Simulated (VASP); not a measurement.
# TiRh (P4/mmm) in VASP: single point with r2SCAN

Aim: the single point of TiRh with r2SCAN.

All numbers are computed with VASP 6.6.1; they aren't measurements. Logs are shortened: lines on timing, memory, paths and dates and some standing lists are left out, and cuts for length are marked.

## (1) The cell of the first run

The structure is tetragonal, space group P4/mmm (No. 123). Conventional cell: a = 3.023 Å, b = 3.023 Å, c = 3.215 Å, α = 90.00°, β = 90.00°, γ = 90.00°. Ti (site symmetry 4/mmm) has 8 Rh at 2.67 Å and 6 Ti at 3.02 to 3.22 Å within 3.5 Å. Within 3.5 Å of Rh (site symmetry 4/mmm) lie 8 Ti at 2.67 Å and 6 Rh at 3.02 to 3.22 Å.

## (2) Single point, r2SCAN

The input, POSCAR:

```
TiRh
1.0
    3.0227000000      0.0000000000      0.0000000000
    0.0000000000      3.0227000000      0.0000000000
    0.0000000000      0.0000000000      3.2151000000
Ti Rh
1 1
Direct
    0.5000000000      0.5000000000      0.5000000000
    0.0000000000      0.0000000000      0.0000000000
```

The input, INCAR.step1:

```
SYSTEM = TiRh
ALGO = Normal
EDIFF = 1E-4
ENCUT = 520
GGA = PE
ISMEAR = 1
LASPH = .True.
LCHARG = .False.
LREAL = .False.
LWAVE = .True.
NBANDS = 20
NELM = 80
PREC = Accurate
SIGMA = 0.2
```

The input, INCAR.step2:

```
SYSTEM = TiRh
ALGO = Normal
EDIFF = 1E-6
ENCUT = 520
ISIF = 2
ISMEAR = 1
ISTART = 1
LASPH = .True.
LCHARG = .True.
LELF = .True.
LMIXTAU = .True.
LREAL = .False.
LVHAR = .True.
LWAVE = .False.
METAGGA = R2SCAN
NBANDS = 20
NELM = 80
PREC = Accurate
SIGMA = 0.2
```

The input, KPOINTS:

```
k-points
0
Gamma
  16 16 14
  0 0 0
```

Potentials or basis: VASP PAW PBE potentials, release 64 (Ti_sv, Rh_pv).

Launch:

```
$ cat potpaw_PBE.64/Ti_sv/POTCAR potpaw_PBE.64/Rh_pv/POTCAR > POTCAR
$ cp INCAR.step1 INCAR
$ mpirun -np 1 vasp_std > vasp.out
$ cp INCAR.step2 INCAR
$ mpirun -np 1 vasp_std > vasp.out
```

OUTCAR:

```text
SYSTEM = TiRh
   EDIFF = 1E-6
   ENCUT = 520
   ISIF = 2
   ISMEAR = 1
   ISTART = 1
   LASPH = .True.
   LREAL = .False.
   METAGGA = R2SCAN
   NELM = 80
   PREC = Accurate

 ion  position               nearest neighbor table
   1  0.500  0.500  0.500-   2 2.67   2 2.67   2 2.67   2 2.67   2 2.67   2 2.67   2 2.67   2 2.67

   2  0.000  0.000  0.000-   1 2.67   1 2.67   1 2.67   1 2.67   1 2.67   1 2.67   1 2.67   1 2.67

  LATTYP: Found a simple tetragonal cell.
 ALAT       =     3.0227000000
 C/A-ratio  =     1.0636517021

  Lattice vectors:

 A1 = (   3.0227000000,   0.0000000000,   0.0000000000)
 A2 = (   0.0000000000,   3.0227000000,   0.0000000000)
 A3 = (   0.0000000000,   0.0000000000,   3.2151000000)

Analysis of symmetry for initial positions (statically):
=====================================================================
 Subroutine PRICEL returns:
 Original cell was already a primitive cell.

 Routine SETGRP: Setting up the symmetry group for a
 simple tetragonal supercell.

 Subroutine GETGRP returns: Found 16 space group operations
 (whereof 16 operations were pure point group operations)
 out of a pool of 16 trial point group operations.

The static configuration has the point symmetry D_4h.

Analysis of symmetry for dynamics (positions and initial velocities):
=====================================================================
 Subroutine PRICEL returns:
 Original cell was already a primitive cell.

 Routine SETGRP: Setting up the symmetry group for a
 simple tetragonal supercell.

 Subroutine GETGRP returns: Found 16 space group operations
 (whereof 16 operations were pure point group operations)
 out of a pool of 16 trial point group operations.

The dynamic configuration has the point symmetry D_4h.

 Subroutine INISYM returns: Found 16 space group operations
 (whereof 16 operations are pure point group operations),
 and found     1 'primitive' translations

----------------------------------------------------------------------------------------

                                     Primitive cell

  volume of cell :      29.3755

  direct lattice vectors                    reciprocal lattice vectors
     3.022700000  0.000000000  0.000000000     0.330830053  0.000000000  0.000000000
     0.000000000  3.022700000  0.000000000     0.000000000  0.330830053  0.000000000
     0.000000000  0.000000000  3.215100000     0.000000000  0.000000000  0.311032316

  length of vectors
     3.022700000  3.022700000  3.215100000     0.330830053  0.330830053  0.311032316

  position of ions in fractional coordinates (direct lattice)
     0.500000000  0.500000000  0.500000000
     0.000000000  0.000000000  0.000000000

  ion indices of the primitive-cell ions
   primitive index   ion index
                 1           1
                 2           2

----------------------------------------------------------------------------------------

 KPOINTS: k-points

Automatic generation of k-mesh.
 Grid dimensions read from file:
 generate k-points for:   16   16   14

 Generating k-lattice:

  Cartesian coordinates                     Fractional coordinates (reciprocal lattice)
     0.020676878  0.000000000  0.000000000     0.062500000  0.000000000  0.000000000
     0.000000000  0.020676878  0.000000000     0.000000000  0.062500000  0.000000000
     0.000000000  0.000000000  0.022216594     0.000000000  0.000000000  0.071428571

  Length of vectors
     0.020676878  0.020676878  0.022216594

  Shift w.r.t. Gamma in fractional coordinates (k-lattice)
     0.000000000  0.000000000  0.000000000

 Subroutine IBZKPT returns following result:
 ===========================================

 Found    360 irreducible k-points:

 Following reciprocal coordinates:
            Coordinates               Weight
  0.000000  0.000000  0.000000      1.000000
  0.062500  0.000000  0.000000      4.000000
  0.125000  0.000000  0.000000      4.000000
  0.187500  0.000000  0.000000      4.000000
  0.250000  0.000000  0.000000      4.000000
  0.312500  0.000000  0.000000      4.000000
[... 16 lines left out ...]
  0.437500  0.125000  0.000000      8.000000
  0.500000  0.125000  0.000000      4.000000
 [... further k-points ...]
   k-points           NKPTS =    360   k-points in BZ     NKDIM =    360   number of bands    NBANDS=     20
   number of dos      NEDOS =    301   number of ions     NIONS =      2
   total plane-waves  NPLWV =  13824
   dimension x,y,z NGX =    24 NGY =   24 NGZ =   24
   dimension x,y,z NGXF=    48 NGYF=   48 NGZF=   48
   ions per type =               1   1
   NGX,Y,Z   is equivalent  to a cutoff of  13.20, 13.20, 12.41 a.u.
   NGXF,Y,Z  is equivalent  to a cutoff of  26.40, 26.40, 24.82 a.u.
 SYSTEM =  TiRh
   PREC   = accura    normal or accurate (medium, high low for compatibility)
   ISTART =      1    job   : 0-new  1-cont  2-samecut
   ICHARG =      0    charge: 1-file 2-atom 10-const
   ISPIN  =      1    spin polarized calculation?
   LNONCOLLINEAR =      F non collinear calculations
   LSORBIT =      F    spin-orbit coupling
   LASPH  =      T    aspherical Exc in radial PAW
   ENCUT  =  520.0 eV  38.22 Ry    6.18 a.u.   5.62  5.62  5.98*2*pi/ulx,y,z
   NELM   =     80;   NELMIN=  2; NELMDL=  0     # of ELM steps
   EDIFF  = 0.1E-05   stopping-criterion for ELM
   LREAL  =      F    real-space projection
   EDIFFG = 0.1E-04   stopping-criterion for IOM
   NSW    =      0    number of steps for IOM
   IBRION =     -1    ionic relax: 0-MD 1-quasi-New 2-CG
   NFREE  =      0    steps in history (QN), initial steepest desc. (CG)
   ISIF   =      2    stress and relaxation
   ISYM   =      2    0-nonsym 1-usesym 2-fastsym
   POTIM  = 0.5000    time-step for ionic-motion
   TEBEG  =    0.0;   TEEND  =   0.0 temperature during run
   PSTRESS=    0.0 pullay stress
   NELECT =      27.0000    total number of electrons
   NUPDOWN=      -1.0000    fix difference up-down
   EMIN   =  10.00;   EMAX   =-10.00  energy-range for DOS
   EFERMI =   0.00;   METHOD = LEGACY
   ISMEAR =     1;   SIGMA  =   0.20  broadening in eV -4-tet -1-fermi 0-gaus
   EFERMI_NEDOS =   21; number of points for ismear=-14 and -15
   IALGO  =     38    algorithm
   IMIX   =      4    mixing-type and parameters
     AMIX     =   0.40;   BMIX     =  1.00
     AMIX_MAG =   1.60;   BMIX_MAG =  1.00
  volume/ion in A,a.u.               =      14.69        99.12
  Fermi-wavevector in a.u.,A,eV,Ry     =   1.591724  3.007923 34.471541  2.533587
  Thomas-Fermi vector in A             =   2.690220
   LORBIT       =      0    0 simple, 1 ext, 2 COOP (PROOUT), +10 PAW based schemes
   METAGGA = R2SCAN    functional components
   LHFCALC =     F    Hartree Fock is set to
   AEXX    =    0.0000 exact exchange contribution
   IVDW    =     0    specifies the selected vdW correction
   LEPSILON=     F    determine dielectric tensor
   LRPA    =     F    only Hartree local field effects (RPA)
 non-spin polarized calculation
 Methfessel and Paxton  Order N= 1 SIGMA  =   0.20
  energy-cutoff  :      520.00
  volume of cell :       29.38
 maximum number of plane-waves:       820
 NGX is ok and might be reduce to    24
   NGX = 11   NGY = 11   NGZ = 11

 number of electron      26.9999997 magnetization

 Free energy of the ion-electron system (eV)
  ---------------------------------------------------
  ext. energy  EPLUGINS =         0.00000000
  ---------------------------------------------------
  free energy    TOTEN  =       -38.65980390 eV

  energy without entropy =      -38.66022865  energy(sigma->0) =      -38.65994549

 E-fermi :  11.1276     XC(G=0): -14.0658

 val. band max:       11.1253732780   @ k =   0.0625   0.0000   0.4286
 cond. band min:      11.1303827874   @ k =   0.4375   0.2500   0.3571
 fundamental gap:      0.0050095094
 Fermi energy:        11.1275923294

 k-point     1 :       0.0000    0.0000    0.0000
  band No.  band energies     occupation
      1     -48.9145      2.00000
      2     -37.2598      2.00000
      3     -37.2504      2.00000
      4     -37.2504      2.00000
      5     -24.0257      2.00000
      6     -23.9725      2.00000
[... 12 lines left out ...]
     19      18.8917      0.00000
     20      20.8728      0.00000

 k-point     2 :       0.0625    0.0000    0.0000
  band No.  band energies     occupation
      1     -48.9136      2.00000
      2     -37.2592      2.00000
      3     -37.2551      2.00000
      4     -37.2499      2.00000
      5     -24.0254      2.00000
      6     -23.9833      2.00000
[... 12 lines left out ...]
     19      19.1617      0.00000
     20      20.5095      0.00000

 k-point     3 :       0.1250    0.0000    0.0000
  band No.  band energies     occupation
      1     -48.9110      2.00000
      2     -37.2684      2.00000
      3     -37.2575      2.00000
      4     -37.2484      2.00000
      5     -24.0246      2.00000
      6     -24.0141      2.00000
[... 12 lines left out ...]
     19      19.5919      0.00000
     20      19.8792      0.00000

 k-point     4 :       0.1875    0.0000    0.0000
  band No.  band energies     occupation
      1     -48.9072      2.00000
      2     -37.2884      2.00000
      3     -37.2549      2.00000
      4     -37.2461      2.00000
      5     -24.0599      2.00000
      6     -24.0234      2.00000
[... 12 lines left out ...]
     19      18.4171      0.00000
     20      20.8848      0.00000

 k-point     5 :       0.2500    0.0000    0.0000
  band No.  band energies     occupation
      1     -48.9026      2.00000
      2     -37.3117      2.00000
      3     -37.2519      2.00000
      4     -37.2434      2.00000
      5     -24.1136      2.00000
      6     -24.0219      2.00000
[... 12 lines left out ...]
     19      17.2033      0.00000
     20      22.0649      0.00000

 k-point     6 :       0.3125    0.0000    0.0000
  band No.  band energies     occupation
      1     -48.8981      2.00000
      2     -37.3351      2.00000
      3     -37.2488      2.00000
      4     -37.2408      2.00000
      5     -24.1669      2.00000
      6     -24.0205      2.00000
[... 12 lines left out ...]
     19      16.1105      0.00000
     20      23.3485      0.00000

 k-point     7 :       0.3750    0.0000    0.0000
  band No.  band energies     occupation
      1     -48.8943      2.00000
      2     -37.3548      2.00000
      3     -37.2462      2.00000
      4     -37.2385      2.00000
      5     -24.2118      2.00000
      6     -24.0193      2.00000
[... 12 lines left out ...]
     19      15.2895      0.00000
     20      24.6782      0.00000
[... 277 lines left out ...]
 k-point    20 :       0.2500    0.1250    0.0000
  band No.  band energies     occupation
      1     -48.8987      2.00000
      2     -37.3109      2.00000
      3     -37.2624      2.00000
      4     -37.2498      2.00000
      5     -24.1090      2.00000
      6     -24.0192      2.00000
[... 12 lines left out ...]
     19      17.6931      0.00000
     20      22.1497      0.00000

 k-point    21 :       0.3125    0.1250    0.0000
  band No.  band energies     occupation
      1     -48.8940      2.00000
      2     -37.3345      2.00000
      3     -37.2602      2.00000
      4     -37.2468      2.00000
      5     -24.1607      2.00000
      6     -24.0171      2.00000
[... 12 lines left out ...]
     19      16.4944      0.00000
     20      23.1201      0.00000

 k-point    22 :       0.3750    0.1250    0.0000
  band No.  band energies     occupation
      1     -48.8900      2.00000
      2     -37.3545      2.00000
      3     -37.2583      2.00000
      4     -37.2443      2.00000
      5     -24.2043      2.00000
      6     -24.0154      2.00000
[... 12 lines left out ...]
     19      15.5167      0.00000
     20      24.0684      0.00000

 k-point    23 :       0.4375    0.1250    0.0000
  band No.  band energies     occupation
      1     -48.8874      2.00000
      2     -37.3678      2.00000
      3     -37.2570      2.00000
      4     -37.2427      2.00000
      5     -24.2333      2.00000
      6     -24.0142      2.00000
[... 12 lines left out ...]
     19      14.9020     -0.00000
     20      24.9338      0.00000

 k-point    24 :       0.5000    0.1250    0.0000
  band No.  band energies     occupation
      1     -48.8864      2.00000
      2     -37.3725      2.00000
      3     -37.2566      2.00000
      4     -37.2421      2.00000
      5     -24.2434      2.00000
      6     -24.0138      2.00000
[... 12 lines left out ...]
     19      14.7040     -0.00000
     20      25.4970      0.00000

 [... further k-points ...]
[... 5 lines left out ...]
  --------------------------------------------------------------------------------------
  -------------------------------------------------------------------------------------
  Total        0.0530417      0.0530417      0.8041495      0.0000000      0.0000000     -0.0000000
  in kB        2.8929652      2.8929652     43.8594090      0.0000000      0.0000000     -0.0000000
  external PRESSURE =      16.5484465 kB  Pullay stress =       0.0000000 kB

 VOLUME and BASIS-vectors are now :
 -----------------------------------------------------------------------------
  energy-cutoff  :      520.00
  volume of cell :       29.38
      direct lattice vectors                 reciprocal lattice vectors
     3.022700000  0.000000000  0.000000000     0.330830053  0.000000000  0.000000000
     0.000000000  3.022700000  0.000000000     0.000000000  0.330830053  0.000000000
     0.000000000  0.000000000  3.215100000     0.000000000  0.000000000  0.311032316

 POSITION                                       TOTAL-FORCE (eV/Angst)
 -----------------------------------------------------------------------------------
      1.51135      1.51135      1.60755         0.000000      0.000000      0.000000
      0.00000      0.00000      0.00000         0.000000      0.000000      0.000000
 -----------------------------------------------------------------------------------
    total drift:                                0.000000      0.000000     -0.000000

  FREE ENERGIE OF THE ION-ELECTRON SYSTEM (eV)
  ---------------------------------------------------
  free  energy   TOTEN  =       -38.6598039021 eV

  energy  without entropy=      -38.6602286527  energy(sigma->0) =      -38.65994549
```

Run time: 9.1 min. Hardware: 1 thread of AMD EPYC 7R13 (Zen 3), shared host; peak memory 0.29 GiB.

What came out:

* Free energy: -38.6598 eV
* Pressure: 1.7 GPa

Stress tensor (GPa, compression positive):
```
0.29 0.00 0.00
0.00 0.29 0.00
0.00 0.00 4.39
```

Caveat: the PAW data sets were made with another functional, which shifts forces and pressure a little.
